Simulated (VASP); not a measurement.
# Lattice of HfW2 across functionals and dispersion corrections

Which functional gives the lattice of HfW2 as experiment finds it, and is a dearer one worth its cost? The levels: PBEsol, LDA, PBE, r2SCAN and PBEsol + D3(BJ). The start is a cell from a database of measured crystal structures.

Method: PBEsol; plane waves and PAW (Hf_pv, W), in the first sound run; inputs show where later runs differ, in VASP 6.6.1.

Most raw output is cut from this account.

**1. The structure**

Before any relaxation, the start is as follows. The structure is cubic, space group Fd-3m (No. 227). Conventional cell: a = 7.582 Å, b = 7.582 Å, c = 7.582 Å, α = 90.00°, β = 90.00°, γ = 90.00°. Hf has 12 W at 3.14 Å and 4 Hf at 3.28 Å nearest. W has 6 W at 2.68 Å and 6 Hf at 3.14 Å nearest. Farther neighbours are not listed.

Structure file:

```xyz
6
Lattice="0.0000 3.7912 3.7912 3.7912 0.0000 3.7912 3.7912 3.7912 0.0000" Properties=species:S:1:pos:R:3 pbc="T T T"
Hf    0.0000    0.0000    0.0000
Hf    1.8956    1.8956    1.8956
W     4.7391    4.7391    4.7391
W     4.7391    2.8434    2.8434
W     2.8434    2.8434    4.7391
W     2.8434    4.7391    2.8434
```

**2. Relaxation with PBEsol**

The start need not lie at this functional's minimum. ISIF = 3 frees volume, shape and positions, and EDIFFG sets the threshold on forces and stress at which the search stops. PBEsol restores the gradient expansion of exchange and is tuned for the cells of solids.

Contents of INCAR:

```
SYSTEM = HfW2
PREC = Accurate
ENCUT = 520
EDIFF = 1E-06
NELM = 100
ISMEAR = -1
SIGMA = 0.05
LREAL = .FALSE.
ALGO = Normal
GGA = PS
NBANDS = 28
LASPH = .TRUE.
LORBIT = 11
LWAVE = .FALSE.
LCHARG = .FALSE.
KPAR = 2
IBRION = 2
NSW = 60
ISIF = 3
EDIFFG = -0.01
```

Contents of POSCAR:

```
HfW2
1.0
    0.0000000000      3.7912500000      3.7912500000
    3.7912500000      0.0000000000      3.7912500000
    3.7912500000      3.7912500000      0.0000000000
Hf W
2 4
Direct
    0.0000000000      0.0000000000      0.0000000000
    0.2500000000      0.2500000000      0.2500000000
    0.6250000000      0.6250000000      0.6250000000
    0.1250000000      0.6250000000      0.6250000000
    0.6250000000      0.6250000000      0.1250000000
    0.6250000000      0.1250000000      0.6250000000
```

Contents of KPOINTS:

```
Automatic mesh
0
Gamma
6 6 6
0 0 0
```

Potentials, in the order of the species: Hf_pv and W (PBE family, release 64).

Started as:

```console
$ mpirun -np 2 vasp_std
```

It took 84 s on 2 MPI ranks of Intel Xeon Platinum 8259CL at 2.50GHz (Skylake/Cascade Lake), shared host; peak memory 0.52 GiB; 2.6 min of CPU time.

The k-mesh is coarse for a metal. Harder data sets than Hf_pv exist (the GW ones), and pressures, volumes and forces can shift noticeably with them. The PAW data sets were made with PBE, which is usual practice but a small mismatch for other functionals. The data set W keeps the semicore shell frozen, which is cheaper and a little less accurate. The run keeps the 48 symmetry operations of its start, so it cannot find a distortion of lower symmetry.

Relaxation path:

```
step  energy less that of the first step (eV)  largest force (eV/Å)  pressure (GPa)  volume (Å³)
   1                                   0.0000                0.0000           -5.67       108.99
   2                                   0.3571                0.0000           19.17        99.15
   3                                  -0.0482                0.0000           -0.16       106.39
   4                                  -0.0483                0.0000           -0.02       106.33
```

```
conventional cell, symmetrised  before  after  change
                         a (Å)   7.582  7.520  -0.8 %
                         b (Å)   7.582  7.520  -0.8 %
                         c (Å)   7.582  7.520  -0.8 %
              volume (Å³/atom)   18.16  17.72  -2.4 %
```

Final coordinates:

```xyz
6
Lattice="0.0000 3.7602 3.7602 3.7602 0.0000 3.7602 3.7602 3.7602 0.0000" Properties=species:S:1:pos:R:3 pbc="T T T"
Hf    0.0000    0.0000    0.0000
Hf    1.8801    1.8801    1.8801
W     4.7002    4.7002    4.7002
W     4.7002    2.8201    2.8201
W     2.8201    2.8201    4.7002
W     2.8201    4.7002    2.8201
```

Numbers from this step:

```yaml
electrons: 44
bands: 28
irreducible_k_points: 16
symmetry_operations: 48
free_energy_toten: -77.5097 eV
energy_at_zero_smearing: -77.4958 eV
fermi_energy: 6.053 eV
pressure: -0.02190 GPa
metallic: yes
scf_cycles_over_all_ionic_steps: 37
```

It ends with forces that vanish by symmetry and a pressure of -0.02 GPa. The volume lies -2.4 % from that of the database's start, which holds the thermal and zero-point expansion of its experiment. The conventional cell has a = 7.520 Å.

**3. Relaxation with LDA**

This step: LDA; plane waves and PAW (Hf_pv, W) (VASP 6.6.1).

LDA, the lowest rung, knows the local density alone.

Edit INCAR of step 2 so:

```diff
@@ -9,3 +9,3 @@
 ALGO = Normal
-GGA = PS
+GGA = CA
 NBANDS = 28
```

POSCAR is that of step 2.

KPOINTS is that of step 2.

Started as:

```console
$ mpirun -np 2 vasp_std
```

Elapsed: 71 s, on 2 MPI ranks; peak memory 0.44 GiB.

The PAW data sets were made with PBE, though LDA sets exist; this is a small mismatch.

Relaxation path:

```
step  energy less that of the first step (eV)  largest force (eV/Å)  pressure (GPa)  volume (Å³)
   1                                   0.0000                0.0000           -8.89       108.99
   2                                   0.9512                0.0000           34.16        93.85
   3                                  -0.1180                0.0000           -0.40       105.03
   4                                  -0.1182                0.0000           -0.06       104.88
```

```
conventional cell, symmetrised  before  after  change
                         a (Å)   7.582  7.486  -1.3 %
                         b (Å)   7.582  7.486  -1.3 %
                         c (Å)   7.582  7.486  -1.3 %
              volume (Å³/atom)   18.16  17.48  -3.8 %
```

Final coordinates:

```xyz
6
Lattice="0.0000 3.7430 3.7430 3.7430 0.0000 3.7430 3.7430 3.7430 0.0000" Properties=species:S:1:pos:R:3 pbc="T T T"
Hf    0.0000    0.0000    0.0000
Hf    1.8715    1.8715    1.8715
W     4.6788    4.6788    4.6788
W     4.6788    2.8073    2.8073
W     2.8073    2.8073    4.6788
W     2.8073    4.6788    2.8073
```

Numbers from this step:

```yaml
free_energy_toten: -79.3233 eV
energy_at_zero_smearing: -79.3089 eV
fermi_energy: 6.058 eV
pressure: -0.06226 GPa
```

It ends at 17.48 Å³/atom, -3.8 % from the start, with -0.06 GPa left. The conventional cell has a = 7.486 Å.

**4. Relaxation with PBE**

This step: PBE; plane waves and PAW (Hf_pv, W) (VASP 6.6.1).

PBE, the usual starting point, adds the gradient of the density.

Edit INCAR of step 3 so:

```diff
@@ -9,3 +9,3 @@
 ALGO = Normal
-GGA = CA
+GGA = PE
 NBANDS = 28
```

POSCAR is that of step 3.

KPOINTS is that of step 3.

Started as:

```console
$ mpirun -np 2 vasp_std
```

Run time: 65 s. Hardware: 2 MPI ranks; peak memory 0.52 GiB; 2 min of CPU time.

Step by step:

```
step  energy less that of the first step (eV)  largest force (eV/Å)  pressure (GPa)  volume (Å³)
   1                                   0.0000                0.0000            0.96       108.99
   2                                   0.0089                0.0000           -2.53       110.71
   3                                  -0.0013                0.0000            0.00       109.44
```

```
conventional cell, symmetrised  before  after  change
                         a (Å)   7.582  7.593  +0.1 %
                         b (Å)   7.582  7.593  +0.1 %
                         c (Å)   7.582  7.593  +0.1 %
              volume (Å³/atom)   18.16  18.24  +0.4 %
```

The relaxed structure:

```
Hf W
1.0
     0.00000    3.79648    3.79648
     3.79648    0.00000    3.79648
     3.79648    3.79648    0.00000
Hf W
2 4
Cartesian
  0.0000 0.0000 0.0000
  1.8982 1.8982 1.8982
  4.7456 4.7456 4.7456
  4.7456 2.8474 2.8474
  2.8474 2.8474 4.7456
  2.8474 4.7456 2.8474
```

It ends at 18.24 Å³/atom, +0.4 % from the start, with 0.00 GPa left. The conventional cell has a = 7.593 Å.

**5. Relaxation with r2SCAN**

This step: r2SCAN; plane waves and PAW (Hf_pv, W) (VASP 6.6.1).

r2SCAN adds the kinetic-energy density, costs more than a GGA and is run with LASPH.

Edit INCAR of step 4 so:

```diff
@@ -9,5 +9,5 @@
 ALGO = Normal
-GGA = PE
+METAGGA = R2SCAN
+LASPH = .TRUE.
 NBANDS = 28
-LASPH = .TRUE.
 LORBIT = 11
```

POSCAR is that of step 4.

KPOINTS is that of step 4.

Started as:

```console
$ mpirun -np 2 vasp_std
```

Wall time 4.4 min (2 MPI ranks); peak memory 0.55 GiB; 8.3 min of CPU time.

Step by step:

```
step  energy less that of the first step (eV)  largest force (eV/Å)  pressure (GPa)  volume (Å³)
   1                                   0.0000                0.0000           -2.37       108.99
   2                                   0.0608                0.0000            7.33       104.80
   3                                  -0.0082                0.0000           -0.02       107.90
```

```
conventional cell, symmetrised  before  after  change
                         a (Å)   7.582  7.557  -0.3 %
                         b (Å)   7.582  7.557  -0.3 %
                         c (Å)   7.582  7.557  -0.3 %
              volume (Å³/atom)   18.16  17.98  -1.0 %
```

The relaxed structure:

```xyz
6
Lattice="0.0000 3.7786 3.7786 3.7786 0.0000 3.7786 3.7786 3.7786 0.0000" Properties=species:S:1:pos:R:3 pbc="T T T"
Hf    0.0000    0.0000    0.0000
Hf    1.8893    1.8893    1.8893
W     4.7232    4.7232    4.7232
W     4.7232    2.8339    2.8339
W     2.8339    2.8339    4.7232
W     2.8339    4.7232    2.8339
```

It ends at 17.98 Å³/atom, -1.0 % from the start, with -0.02 GPa left. The conventional cell has a = 7.557 Å.

**6. Relaxation with PBEsol + D3(BJ)**

This step: PBEsol with D3(BJ); plane waves and PAW (Hf_pv, W) (VASP 6.6.1).

A dispersion term adds the long-range attraction that semilocal functionals lack. D3 with Becke-Johnson damping keeps a finite attraction at short range.

Edit INCAR of step 5 so:

```diff
@@ -9,5 +9,6 @@
 ALGO = Normal
-METAGGA = R2SCAN
+GGA = PS
+IVDW = 12
+NBANDS = 28
 LASPH = .TRUE.
-NBANDS = 28
 LORBIT = 11
```

POSCAR is that of step 5.

KPOINTS is that of step 5.

Started as:

```console
$ mpirun -np 2 vasp_std
```

Wall time 2.1 min (2 MPI ranks); peak memory 0.54 GiB; 4 min of CPU time.

Dispersion corrections of this kind ignore metallic screening and tend to overbind metals.

It ends at 17.28 Å³/atom, -4.9 % from the start, with 0.00 GPa left. The conventional cell has a = 7.458 Å. Against plain PBEsol, the dispersion term moves a by -0.8 %.

**7. The cells as a table**

This step: relaxed cells at several levels; plane waves and PAW (VASP 6.6.1).

Derived from the runs above.

Lengths are those of the conventional cell; cost is the wall time of each run, as given at its step, times its ranks, without the set-up around it. Results by level, by row:

```
          level  volume (Å³/atom)  change from the start (%)  a (Å)  cost (core minutes)
         PBEsol             17.72                       -2.4   7.52                  2.8
            LDA             17.48                       -3.8  7.486                 2.37
            PBE             18.24                        0.4  7.593                 2.17
         r2SCAN             17.98                         -1  7.557                 8.87
PBEsol + D3(BJ)             17.28                       -4.9  7.458                 4.27
```

**8. What came out**

| Item | Value |
| --- | --- |
| volume, PBEsol | 17.72 Å³/atom |
| volume, LDA | 17.48 Å³/atom |
| volume, PBE | 18.24 Å³/atom |
| volume, r2SCAN | 17.98 Å³/atom |
| volume, PBEsol + D3(BJ) | 17.28 Å³/atom |

What this shows: For HfW2 the levels give volumes between 17.28 Å³/atom (PBEsol + D3(BJ)) and 18.24 Å³/atom (PBE), a spread of 5.5 %, while the cost of the finished runs spans a factor of 4.1. Against the volume of the start, a cell from experiment, PBE comes nearest (+0.4 %) and PBEsol + D3(BJ) lies farthest (-4.9 %); thermal expansion is in that cell alone. Within 2 % of it: PBE and r2SCAN. The costs hold the number of ionic steps as well as the price of the functional. Adding D3(BJ) to PBEsol changes the volume by -2.5 % (a by -0.8 %). Pairwise corrections of the D and TS kind ignore the screening in a metal, so they may overbind here. Within 0.02 Å all end in space group Fd-3m; the runs can't lower the symmetry of the start. The k-sampling is coarse for a metal, so the Fermi level, pressures and the shape of the cell carry errors. Spin-orbit coupling is left out. Each is a single relaxation on the plane waves of the start cell, so larger changes of volume carry a basis-set error that was not tested here. Zero-point and thermal expansion are not included.

[Lines on the potential files, build, host, timing and source positions are cut from VASP's logs without a mark.]

[Logs are printed without paths, hosts, clocks, repeated set-up lines and the standing remarks that a program may print on its own settings, such as how far it seeks lower states.]

[Hosts, paths, dates, database ids (printed as entryN), source tags and the programs' standing remarks are cut or masked in the printed files.]

[A measured line is paired with the nearest computed mode of its activity, which favours agreement.]

[In band tables of VASP the shares of atoms and orbitals are scaled to a sum of 1 inside the atoms' spheres.]
